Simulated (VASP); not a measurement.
# CaC2 (CaC2 (C2/c)) in VASP: further runs, part 2 of 2

VASP 6.6.1. The steps go on from the part before.

## 4. Relaxation of the atoms, LDA

The input, INCAR:

```
SYSTEM = CaC2
PREC = Accurate
ENCUT = 520
EDIFF = 1E-7
ISMEAR = -1
SIGMA = 0.01
LREAL = Auto
LASPH = .TRUE.
NELM = 100
ALGO = Normal
ISIF = 2
LWAVE = .FALSE.
LCHARG = .FALSE.
IBRION = 2
NSW = 80
EDIFFG = -0.01
```

The input, KPOINTS:

```
Automatic mesh
0
Gamma
  1 1 1
  0.25 0.25 0.25
```

The input, POSCAR:

```
CaC2
1.0
    6.4215985003     -4.0059231869      0.0971140879
    9.6323977504      6.0088847803      0.1456711318
   -2.0361924581      0.0000000000      6.9116293542
Ca C
12 24
Direct
    0.0836173858      0.2775884095      0.7500000000
    0.4163826142      0.0557449238      0.2500000000
    0.0836173858      0.6109217428      0.7500000000
    0.4163826142      0.3890782572      0.2500000000
    0.0836173858      0.9442550762      0.7500000000
    0.4163826142      0.7224115905      0.2500000000
    0.5836173858      0.2775884095      0.7500000000
    0.9163826142      0.0557449238      0.2500000000
    0.5836173858      0.6109217428      0.7500000000
    0.9163826142      0.3890782572      0.2500000000
    0.5836173858      0.9442550762      0.7500000000
    0.9163826142      0.7224115905      0.2500000000
    0.2129438876      0.0490072280      0.5612144134
    0.4264891580      0.1913707416      0.9387855866
    0.0735108420      0.1419625917      0.0612144134
    0.2870561124      0.2843261053      0.4387855866
    0.2129438876      0.3823405613      0.5612144134
    0.4264891580      0.5247040750      0.9387855866
    0.0735108420      0.4752959250      0.0612144134
    0.2870561124      0.6176594387      0.4387855866
    0.2129438876      0.7156738947      0.5612144134
    0.4264891580      0.8580374083      0.9387855866
    0.0735108420      0.8086292584      0.0612144134
    0.2870561124      0.9509927720      0.4387855866
    0.7129438876      0.0490072280      0.5612144134
    0.9264891580      0.1913707416      0.9387855866
    0.5735108420      0.1419625917      0.0612144134
    0.7870561124      0.2843261053      0.4387855866
    0.7129438876      0.3823405613      0.5612144134
    0.9264891580      0.5247040750      0.9387855866
    0.5735108420      0.4752959250      0.0612144134
    0.7870561124      0.6176594387      0.4387855866
    0.7129438876      0.7156738947      0.5612144134
    0.9264891580      0.8580374083      0.9387855866
    0.5735108420      0.8086292584      0.0612144134
    0.7870561124      0.9509927720      0.4387855866
```

Run with:

```console
$ cat potpaw_LDA.64/Ca_sv/POTCAR potpaw_LDA.64/C/POTCAR > POTCAR
$ mpirun -np 1 vasp_std > vasp.out
```

Wall time 52 min (1 thread of Intel Xeon Platinum 8375C at 2.90GHz (Ice Lake), shared host); peak memory 0.47 GiB.

It converged, with:

| Quantity | Value |
| --- | --- |
| Free energy | -266.4903 eV |
| Energy gained by relaxing | 0.4 meV/atom |
| Ionic steps | 38 |
| Pressure after relaxing | 0.3 GPa |
| Largest force after relaxing | 0.009 eV/Å |
| Band gap on the k mesh | 3.03 eV |

Forces in eV/Å, atoms in the order of the input:
```
Ca  -0.001  0.005  0.007
Ca   0.001 -0.005 -0.007
Ca  -0.001  0.005  0.007
Ca   0.001 -0.005 -0.007
Ca  -0.001  0.005  0.007
Ca   0.001 -0.005 -0.007
Ca  -0.001  0.005  0.007
Ca   0.001 -0.005 -0.007
Ca  -0.001  0.005  0.007
Ca   0.001 -0.005 -0.007
Ca  -0.001  0.005  0.007
Ca   0.001 -0.005 -0.007
C    0.000 -0.002 -0.001
C    0.002 -0.007  0.004
C   -0.002  0.007 -0.004
C    0.000  0.002  0.001
C    0.000 -0.002 -0.001
C    0.002 -0.007  0.004
C   -0.002  0.007 -0.004
C    0.000  0.002  0.001
C    0.000 -0.002 -0.001
C    0.002 -0.007  0.004
C   -0.002  0.007 -0.004
C    0.000  0.002  0.001
C    0.000 -0.002 -0.001
C    0.002 -0.007  0.004
C   -0.002  0.007 -0.004
C    0.000  0.002  0.001
C    0.000 -0.002 -0.001
C    0.002 -0.007  0.004
C   -0.002  0.007 -0.004
C    0.000  0.002  0.001
C    0.000 -0.002 -0.001
C    0.002 -0.007  0.004
C   -0.002  0.007 -0.004
C    0.000  0.002  0.001
```

Stress tensor (GPa, compression positive):
```
 0.35  0.31 -0.17
 0.31  0.60  0.02
-0.17  0.02  0.08
```

Step by step:
```csv
step,energy change (eV),largest force (eV/Å),pressure (GPa)
1,0.0000,0.1584,0.45
2,0.0348,0.8864,-0.54
3,-0.0016,0.0922,0.28
4,-0.0062,0.0697,0.30
5,-0.0112,0.0256,0.36
6,-0.0105,0.1855,0.50
7,-0.0113,0.0391,0.40
8,-0.0116,0.0377,0.39
9,-0.0123,0.0321,0.38
10,-0.0129,0.0211,0.35
11,-0.0129,0.0203,0.35
12,-0.0129,0.0704,0.28
13,-0.0130,0.0299,0.31
14,-0.0131,0.0280,0.32
15,-0.0134,0.0214,0.33
16,-0.0138,0.0107,0.36
17,-0.0137,0.0266,0.39
18,-0.0140,0.0168,0.37
19,-0.0140,0.0351,0.35
20,-0.0140,0.0266,0.35
21,-0.0141,0.0233,0.36
22,-0.0142,0.0162,0.36
23,-0.0144,0.0179,0.37
24,-0.0144,0.0207,0.37
25,-0.0145,0.0195,0.36
26,-0.0145,0.0196,0.36
27,-0.0145,0.0187,0.36
28,-0.0147,0.0164,0.36
29,-0.0148,0.0402,0.36
30,-0.0148,0.0339,0.36
31,-0.0149,0.0162,0.36
32,-0.0148,0.0219,0.34
33,-0.0149,0.0119,0.35
34,-0.0149,0.0118,0.35
35,-0.0149,0.0118,0.35
36,-0.0149,0.0114,0.35
37,-0.0149,0.0104,0.35
38,-0.0150,0.0085,0.34
```

Final structure:
```xyz
36
Lattice="6.4216 -4.0059 0.0971 9.6324 6.0089 0.1457 -2.0362 0.0000 6.9116" Properties=species:S:1:pos:R:3 pbc="T T T"
Ca    1.6974    1.3293    5.2299
Ca    2.6880   -1.3293    1.7789
Ca    4.9082    3.3323    5.2784
Ca    5.8988    0.6736    1.8275
Ca    8.1190    5.3353    5.3270
Ca    9.1096    2.6766    1.8760
Ca    4.9082   -0.6736    5.2784
Ca    5.8988   -3.3323    1.8275
Ca    8.1190    1.3293    5.3270
Ca    9.1096   -1.3293    1.8760
Ca   11.3298    3.3323    5.3755
Ca   12.3204    0.6736    1.9246
C     0.7099   -0.5558    3.9010
C     2.7006   -0.5494    6.5596
C     1.6848    0.5494    0.4491
C     3.6755    0.5558    3.1078
C     3.9207    1.4472    3.9495
C     5.9114    1.4536    6.6082
C     4.8956    2.5524    0.4977
C     6.8863    2.5587    3.1563
C     7.1315    3.4502    3.9981
C     9.1222    3.4565    6.6567
C     8.1064    4.5553    0.5462
C    10.0971    4.5617    3.2049
C     3.9207   -2.5587    3.9495
C     5.9114   -2.5524    6.6082
C     4.8956   -1.4536    0.4977
C     6.8863   -1.4472    3.1563
C     7.1315   -0.5558    3.9981
C     9.1222   -0.5494    6.6567
C     8.1064    0.5494    0.5462
C    10.0971    0.5558    3.2049
C    10.3423    1.4472    4.0467
C    12.3330    1.4536    6.7053
C    11.3172    2.5524    0.5948
C    13.3079    2.5587    3.2534
```

Levels at points of the mesh, in eV from the valence-band top:
```csv
k point,band 106,band 107,band 108,band 109,band 110,band 111
"(0.25, 0.25, 0.25)",-0.22,-0.02,0.00,3.03,3.15,3.23
```

Caveat: the k points lie up to 0.93 Å⁻¹ apart.
